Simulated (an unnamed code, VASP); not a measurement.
## Rh (Rhodium) in two plane-wave programs

Aim: how closely do two programs agree when they are given the same cell, functional and k mesh?

Main program and level: unnamed code; plane waves, with VASP 6.6.1 beside it; relaxation of cell and atoms at r2SCAN.

## Step 1: The structure

Symmetry: Fm-3m, No. 225, cubic system. Conventional cell: a = 3.803 Å, b = 3.803 Å, c = 3.803 Å, α = 90.00°, β = 90.00°, γ = 90.00°. Nearest to Rh lie 12 Rh at 2.69 Å.

Coordinates:

```
Rh
1.0
     0.00000    1.90155    1.90155
     1.90155    0.00000    1.90155
     1.90155    1.90155    0.00000
Rh
1
Direct
  0.00000 0.00000 0.00000
```

## Step 2: VASP: relaxation of cell and atoms, r2SCAN

The relaxed volume is the usual yardstick between codes: its relative difference is about their pressure difference at one cell divided by the bulk modulus.

Lines of VASP's logs that name or quote its potential files are left out.

Contents of INCAR:

```
SYSTEM = Rh
PREC = Accurate
ENCUT = 450
EDIFF = 1E-06
NELM = 100
ISMEAR = 1
SIGMA = 0.1
LREAL = .FALSE.
ALGO = Normal
METAGGA = R2SCAN
LASPH = .TRUE.
LORBIT = 11
LWAVE = .FALSE.
LCHARG = .FALSE.
KPAR = 2
IBRION = 2
NSW = 50
ISIF = 3
EDIFFG = -0.01
```

Contents of POSCAR:

```
Rh
1.0
    0.0000000000      1.9015500000      1.9015500000
    1.9015500000      0.0000000000      1.9015500000
    1.9015500000      1.9015500000      0.0000000000
Rh
1
Direct
    0.0000000000      0.0000000000      0.0000000000
```

Contents of KPOINTS:

```
Automatic mesh
0
Gamma
12 12 12
0 0 0
```

Potentials, in the order of the species: Rh_pv (PBE family, release 64).

On the command line:

```
> mpirun -np 2 vasp_std
```

Numbers of over 12 decimals in the logs are rounded to 6 here.

The log of the run:

```text
[banner, memory and clock lines left out]
running    2 mpi-ranks, on    1 nodes
 distrk:  each k-point on    1 cores,    2 groups
 distr:  one band on    1 cores,    1 groups

 POSCAR found type information on POSCAR Rh
 POSCAR found :  1 types and       1 ions
|                                                                             |
|               ----> ADVICE to this user running VASP <----                  |
|                                                                             |
|     You enforced a specific xc type in the INCAR file but a different       |
|     [... a line on the potential file left out ...]
|     I HOPE YOU KNOW WHAT YOU ARE DOING!                                     |
|                                                                             |

 LDA part: xc-table for (None), standard interpolation
 POSCAR, INCAR and KPOINTS ok, starting setup
 FFT: planning ... GRIDC
 FFT: planning ... GRID_SOFT
 FFT: planning ... GRID
 WAVECAR not read
 entering main loop
       N       E                     dE             d eps       ncg     rms          rms(c)
DAV:   1     0.899054469730E+02    0.89905E+02   -0.88404E+03  1587   0.135E+03
DAV:   2    -0.275617637062E+02   -0.11747E+03   -0.11238E+03  1641   0.378E+02
DAV:   3    -0.291170166043E+02   -0.15553E+01   -0.15417E+01  1848   0.494E+01
DAV:   4    -0.291266214849E+02   -0.96049E-02   -0.96028E-02  1817   0.403E+00
DAV:   5    -0.291268107716E+02   -0.18929E-03   -0.18928E-03  1863   0.475E-01    0.128E+01
DAV:   6    -0.241376760945E+02    0.49891E+01   -0.50611E+00  1659   0.348E+01    0.253E+00
DAV:   7    -0.241388576956E+02   -0.11816E-02   -0.79532E-02  1740   0.418E+00    0.170E+00
DAV:   8    -0.241379405278E+02    0.91717E-03   -0.69124E-03  1704   0.112E+00    0.340E-01
DAV:   9    -0.241379496977E+02   -0.91699E-05   -0.97357E-04  1854   0.426E-01    0.294E-02
DAV:  10    -0.241379969367E+02   -0.47239E-04   -0.19427E-04  1728   0.191E-01    0.392E-02
DAV:  11    -0.241379836529E+02    0.13284E-04   -0.19344E-05  1833   0.656E-02    0.111E-03
DAV:  12    -0.241379835024E+02    0.15056E-06   -0.29612E-07  1116   0.729E-03
   1 F= -.24137984E+02 E0= -.24138107E+02  d E =-.241380E+02
 curvature:   0.00 expect dE= 0.000E+00 dE for cont linesearch  0.000E+00
 trial: gam= 0.00000 g(F)=  0.134E-61 g(S)=  0.445E-05 ort = 0.000E+00 (trialstep = 0.100E+01)
 search vector abs. value=  0.445E-05
 reached required accuracy - stopping structural energy minimisation
```

From OUTCAR (step 2):

```text
ion  position               nearest neighbor table
   1  0.000  0.000  0.000-

  LATTYP: Found a face centered cubic cell.
 ALAT       =     3.8031000000

 Subroutine GETGRP returns: Found 48 space group operations
 (whereof 48 operations were pure point group operations)

The static configuration has the point symmetry O_h .

 Found     72 irreducible k-points:

   k-points           NKPTS =     72   k-points in BZ     NKDIM =     72   number of bands    NBANDS=     11

   dimension x,y,z NGX =    20 NGY =   20 NGZ =   20
   dimension x,y,z NGXF=    40 NGYF=   40 NGZF=   40

   ENCUT  =  450.0 eV  33.07 Ry    5.75 a.u.   4.65  4.65  4.65*2*pi/ulx,y,z

   NELECT =      15.0000    total number of electrons

 k-points in reciprocal lattice and weights: Automatic mesh
   0.00000000  0.00000000  0.00000000       0.001
   0.08333333  0.00000000  0.00000000       0.005
   0.16666667  0.00000000  0.00000000       0.005
   0.25000000  0.00000000  0.00000000       0.005
   0.33333333  0.00000000  0.00000000       0.005
   0.41666667  0.00000000  0.00000000       0.005
   0.50000000  0.00000000  0.00000000       0.002
   0.08333333  0.08333333  0.00000000       0.003
   0.16666667  0.08333333  0.00000000       0.014
[...]
-0.33333333  0.50000000  0.16666667       0.007
  -0.25000000  0.50000000  0.25000000       0.003

 average (electrostatic) potential at core
       1 -75.9391

 E-fermi :  11.7605

 k-point     1 :       0.0000    0.0000    0.0000
  band No.  band energies     occupation
    ...
      5       8.5440      2.00000
      6       8.5440      2.00000
      7       8.5440      2.00000
      8      10.6430      2.00000
      9      10.6430      2.00000
     10      28.4496      0.00000
     11      29.0667      0.00000

 k-point     2 :       0.0833    0.0000    0.0000
  band No.  band energies     occupation
    ...
      5       8.4206      2.00000
      6       8.6538      2.00000
      7       8.6538      2.00000
      8      10.5853      2.00000
      9      10.5853      2.00000
     10      28.8553      0.00000
     11      29.0667      0.00000

 k-point     3 :       0.1667    0.0000    0.0000
  band No.  band energies     occupation
    ...
      5       8.2055      2.00000
      6       8.8726      2.00000
      7       8.8726      2.00000
      8      10.5419      2.00000
      9      10.5419      2.00000
     10      29.0667      0.00000
     11      29.6793      0.00000

  Total        0.0055464      0.0055464      0.0055464      0.0000000     -0.0000000      0.0000000
  in kB        0.6462063      0.6462063      0.6462063      0.0000000     -0.0000000      0.0000000
  external PRESSURE =       0.6462063 kB  Pullay stress =       0.0000000 kB

  energy-cutoff  :      450.00
  volume of cell :       13.75
      direct lattice vectors                 reciprocal lattice vectors
     0.000000000  1.901550000  1.901550000    -0.262943388  0.262943388  0.262943388
     1.901550000  0.000000000  1.901550000     0.262943388 -0.262943388  0.262943388
     1.901550000  1.901550000  0.000000000     0.262943388  0.262943388 -0.262943388

 POSITION                                       TOTAL-FORCE (eV/Angst)
 -----------------------------------------------------------------------------------
      0.00000      0.00000      0.00000         0.000000     -0.000000      0.000000
 -----------------------------------------------------------------------------------
    total drift:                               -0.000000     -0.000000     -0.000000

  FREE ENERGIE OF THE ION-ELECTRON SYSTEM (eV)
  ---------------------------------------------------
  free  energy   TOTEN  =       -24.1379835024 eV

  energy  without entropy=      -24.1383528086  energy(sigma->0) =      -24.13810660

 reached required accuracy - stopping structural energy minimisation

 total charge
# of ion       s       p       d       tot
------------------------------------------
    1        0.430   6.301   7.084  13.815

[... 3 further parts left out ...]
```

## Step 3: unnamed code: relaxation of cell and atoms, r2SCAN

The unnamed code runs on its default PAW (the set named soft_2) files.

The same cell, functional, mesh and smearing now go to the unnamed code, which takes its cutoff from its data sets.

Contents of input.yaml:

```yaml
crystal:
  lattice:
    - [0.0, 1.90155, 1.90155]
    - [1.90155, 0.0, 1.90155]
    - [1.90155, 1.90155, 0.0]
  atoms:
    - { symbol: Rh, position: [0.0, 0.0, 0.0] }
hamiltonian:
  xc: r2scan
  pseudopotentials: { kind: paw }
kpoints:
  mp_grid: { grid: [12, 12, 12] }
scf:
  occupations: { method: methfessel_paxton, width: 0.1 }
relax:
  f_tol: 0.01
  max_steps: 60
  cell: { stress_tol: 0.05 }
output:
  forces: true
  stress: true
```

On the command line:

```
> dft run input.yaml --threads 4 --pin off --max-ram 9216MiB --backend cpu --events-out ev --progress --plain --runs-dir out
```

The log of the run:

```text
Engine: dft, aarch64-unknown-linux-gnu
Pseudopotentials: kind: paw
Pseudopotential: Rh, paw, valence charge 17, recommended cutoff 500 eV (meta_gga), Rh.paw
Functional definition: r2SCAN
  parameter k0 = 0.174
  parameter k1 = 0.065
  parameter a1 = 4.9479
  exchange = r2scan_x(k0 = k0, k1 = k1, a1 = a1)
  correlation = r2scan_c
Crystal: 1 atoms, lattice volume = 13.752 Å³
Basis set: ecut = 500 eV, 339 PW (Γ), exchange–correlation on 80×80×80 points (64 copies of the dense FFT grid, shifted against one another)
Bands: 13, of which v1, the nominal top of the filled ones, is band 9 counted from 1 (8 counted from 0)
Symmetry: 48 space group operations
Space group: Fm-3m (ITA 225), of the structure as read, at distance tolerance 2.4e-5 Å
k-points: 72 of 1728
Non-local potential: Rh, projectors of the file, l = 0: 3, l = 1: 2, l = 2: 2, l = 3: 1
PAW form: soft (Blöchl's): semilocal exchange-correlation on the pseudo side does not see the compensation charge
PAW frozen core: Rh, regenerated for the run's functional (the file was generated under x = pbe(κ = 0.804, μ = 0.219515), c = pbe(β = 0.066725))
PAW one-centre angular grid: Rh, 590 points (default); XC on 160 Gauss nodes
Initial density: superposition of atomic densities (neutral atoms: chi_scale 0, normalization atom), corrected by the library's trained network
Initial wavefunctions: pseudopotential atomic-orbital guess
Functional: x = r2scan, c = r2scan; τ floored in thin density (d = 2e-4 eV/Å³)
SCF iter   1: F=—  HF=-6415.263059 eV  |F-HF|=—  |Δ(HF+E_count)|=         —  Δρ=9.75e-3  dr2=3.26e-3  dr2_τ=9.67e-3  ethr=1.77e-3  ⟨swp⟩=5.2  Hψ=5343  notcnv=0
preconditioner: auto → none  [metal: Δε(μ)=0.035 eV  Ē_g=14.652 eV  σ=0.100 eV  W_gap=0.29  n_scr=0 (ndim 8)  ℏωp=30.0 eV  f_vac=0.000  D(μ)=1.02/eV (n_scr^D=14)]
SCF iter   2: F=—  HF=-6415.273751 eV  |F-HF|=—  |Δ(HF+E_count)|=   1.07e-2  S|Δr|=    0.00e0  Δρ=5.05e-3  dr2=1.10e-3  dr2_τ=1.40e-4  ethr=1.92e-5  ⟨swp⟩=2.0  Hψ=2143  notcnv=0  defer=19
SCF iter   3: F=—  HF=-6415.274157 eV  |F-HF|=—  |Δ(HF+E_count)|=   4.06e-4  S|Δr|=    0.00e0  Δρ=1.82e-3  dr2=4.02e-4  dr2_τ=4.83e-5  ethr=6.50e-6  ⟨swp⟩=2.1  Hψ=1274  notcnv=0  defer=19
SCF iter   4: F=—  HF=-6415.274039 eV  |F-HF|=—  |Δ(HF+E_count)|=   1.17e-4  S|Δr|=    0.00e0  Δρ=2.96e-4  dr2=3.74e-6  dr2_τ=2.92e-6  ethr=2.37e-6  ⟨swp⟩=2.5  Hψ=1398  notcnv=0  defer=19
SCF iter   5: F=—  HF=-6415.274043 eV  |F-HF|=—  |Δ(HF+E_count)|=   3.75e-6  S|Δr|=    0.00e0  Δρ=7.96e-5  dr2=1.42e-7  dr2_τ=6.97e-8  ethr=2.20e-8  ⟨swp⟩=2.1  Hψ=1383  notcnv=0  defer=19
SCF iter   6: F=-6415.274044 eV  HF=-6415.274044 eV  |F-HF|=5.61e-10  |Δ(HF+E_count)|=   5.05e-7  S|Δr|=    0.00e0  Δρ=1.35e-5  dr2=4.65e-9  dr2_τ=9.87e-9  ethr=5.88e-10  ⟨swp⟩=4.3  Hψ=3128  notcnv=0
SCF 1 converged in 6 iterations: F = -6415.274044 eV  dr2 = 4.65e-9
  greatest PAW one-centre occupation: 1.000 electrons in one spin orbital (limit 2), on the Rh atom at site 0 (counted from 0), in its partial waves of l = 0
relax step   1: F+E_penalty+E_count = -6415.27404364 eV  Δ(F+E_penalty+E_count) = +0.000e0 eV  max|allowed force component| = 0.000e0 eV/Å  Δτ_max = 0.0000 Å  P = -0.958 GPa  Ω = 13.752 Å³  (6 SCF iters, dr2 threshold 1.00e-7 eV, accepted)
[...]
relax step   2: F+E_penalty+E_count = -6415.27410094 eV  Δ(F+E_penalty+E_count) = -5.730e-5 eV  max|allowed force component| = 0.000e0 eV/Å  Δτ_max = 0.0000 Å  P = +0.828 GPa  Ω = 13.665 Å³  energy of the carried Pulay correction = +1.919e-5 eV  (6 SCF iters, dr2 threshold 1.00e-7 eV, accepted)
[...]
relax step   3: F+E_penalty+E_count = -6415.27419404 eV  Δ(F+E_penalty+E_count) = -9.310e-5 eV  max|allowed force component| = 0.000e0 eV/Å  Δτ_max = 0.0000 Å  P = -0.005 GPa  Ω = 13.705 Å³  energy of the carried Pulay correction = +1.031e-5 eV  (6 SCF iters, dr2 threshold 1.00e-7 eV, accepted)
[...]
relax step   4: F+E_penalty+E_count = -6415.27418462 eV  Δ(F+E_penalty+E_count) = +9.413e-6 eV  max|allowed force component| = 0.000e0 eV/Å  Δτ_max = 0.0000 Å  P = -0.007 GPa  Ω = 13.705 Å³  stress off target by 6.74e-3 GPa  SCF on the basis re-selected at this cell (its energy is not comparable with the rows above)  (4 SCF iters)
basis re-selected at this cell: Δ(F+E_penalty+E_count) = +9.413e-6 eV, ΔP = -0.001 GPa vs the last step (what re-selecting the basis moved, of the pressure what is left beyond the Pulay correction that the steps carried, after the strain that the cell walked since its last selection, with what the two solves' SCF thresholds leave and, on support functions, any second-order correction that the steps lacked; it is no measure of the basis error at this ecutwfc). This SCF's stress stands 6.74e-3 GPa from its target on what of the cell is left free (relax.cell.stress_tol is 5.00e-2 GPa) and its largest allowed force component is 0.00e0 eV/Å (relax.f_tol is 1.00e-2 eV/Å): [rest of the remark cut]
SCF converged after 4 iterations
Stability not checked: this state was not tested for a lower state beside it, because cold or Methfessel-Paxton smearing, or corrected tetrahedra, fill the levels in a way that the test cannot read (fill_not_monotonic; see scf.lower_state_search)
Free energy (F): -6415.274185 eV
Harris-Foulkes:  -6415.274185 eV  (|F-HF|=2.73e-12)
Internal energy: -6415.274572 eV  (E = F + TS)
E sigma→0 (E₀):  -6415.274282 eV
Entropy (-TS):   0.000388 eV (0.388 meV/atom)
Fermi energy:    22.325318 eV
--- Per-component energies (eV) ---
  E_band       = -101.463412
  E_kinetic    = 573.108387
  E_local      = -1559.627815  (includes V_loc(G=0)·N_el)
  E_nonlocal   = 355.189074
  E_hartree    = 548.699067
  E_xc         = -216.856461
  E_vxc        = -314.203305  (∫ρ·V_xc dr)
  E_paw        = -3604.123721  (= ΣΔE_a)
  E_vpaw       = -274.586145  (= ΣTr[D̂ρ^β])
  E_aug_tail   = 0.000693  (compensation charges beyond the density's cutoff)
  E_vtau       = 21.257451  (kinetic-family band-sum trace: ∫τ·v_τ [+ j·A + Jᵃ·Aᵃ] dr)
  E_ewald      = -2511.293838
  E_core_change = -0.369959  (= ΣΔE_core)
  E_smearing   = 0.000388  (= −TS)
  E_closure    = 0.000000  (closes the sum)
  Σ components = -6415.274185   (vs F -6415.274185, Δ=0.00e0)
--- Forces (eV/Å), atoms counted from 1 ---
  atom   1  Rh    -0.00000000     0.00000000     0.00000000
  max |Σ_I F_I| component: 6.16e-32 eV/Å
--- Stress (GPa, compression-positive) ---
       -0.006741      -0.000000      -0.000000
       -0.000000      -0.006741      -0.000000
       -0.000000      -0.000000      -0.006741
  P = ⅓ Tr σ = -0.0067 GPa (-0.067 kbar)
--- Relaxed structure (3 steps of the walk, 3 accepted, 1 SCFs on fresh bases) ---
  F+E_penalty+E_count = -6415.27418462 eV   max|allowed force component| = 0.000e0 eV/Å   (the final SCF, on the basis selected at the relaxed cell)
  cell:  # Å, volume = 13.7052 Å³
    - [0, 1.899409, 1.899409]
    - [1.899409, 0, 1.899409]
    - [1.899409, 1.899409, 0]
  atoms:
    - { symbol: Rh, position: [0.0, 0.0, 0.0] }
```

Run time: 1.9 s. Hardware: 4 threads of Arm Neoverse V2, shared host; peak memory 0.31 GiB; 6 s of CPU time.

## Step 4: Comparison

Known differences besides the PAW data sets themselves: VASP keeps PBE cores, the unnamed code makes them for the functional; both relaxations stop at a tolerance, which leaves soft axes loose, and VASP keeps its plane-wave basis; the data sets hold 17 valence electrons in the unnamed code (default PAW (the set named soft_2) files) and 15 in VASP; the cutoff is 500 eV in the unnamed code and 450 eV in VASP; the unnamed code adds a Pulay correction to the stress that steers its cell, VASP none. Total energies have different zeros and are not compared.

The two programs side by side:

| quantity | unnamed code | VASP | difference |
| --- | --- | --- | --- |
| volume (Å³) | 13.71 | 13.75 | -0.34 % |
| edge a after relaxation, in the typed setting (Å) | 2.686 | 2.689 | -0.11 % |

The walks stopped with -0.01 GPa left in the unnamed code and 0.06 GPa in VASP; each walk ends within a tolerance, so the volume difference is uncertain by about these residues over the bulk modulus, most in soft cells.

## Step 5: Summary of results

```json
{"difference in volume (relaxation of cell and atoms, r2SCAN)": "-0.34 %"}
```

What this shows: The difference in volume is -0.34 % (relaxation of cell and atoms, r2SCAN), within the 1.2 % picked in this series as the mark of a large difference, as far as the stopping tolerances let one tell. Differences of this kind measure data sets and numerical settings, not the functional's error against experiment.

[Lines on the potential files, build, host, timing and source positions are cut from VASP's logs without a mark.]

[Logs are printed without paths, hosts, clocks, repeated set-up lines and the standing remarks that a program may print on its own settings, such as how far it seeks lower states.]

[Hosts, paths, dates, database ids (printed as entryN), source tags and the programs' standing remarks are cut or masked in the printed files.]
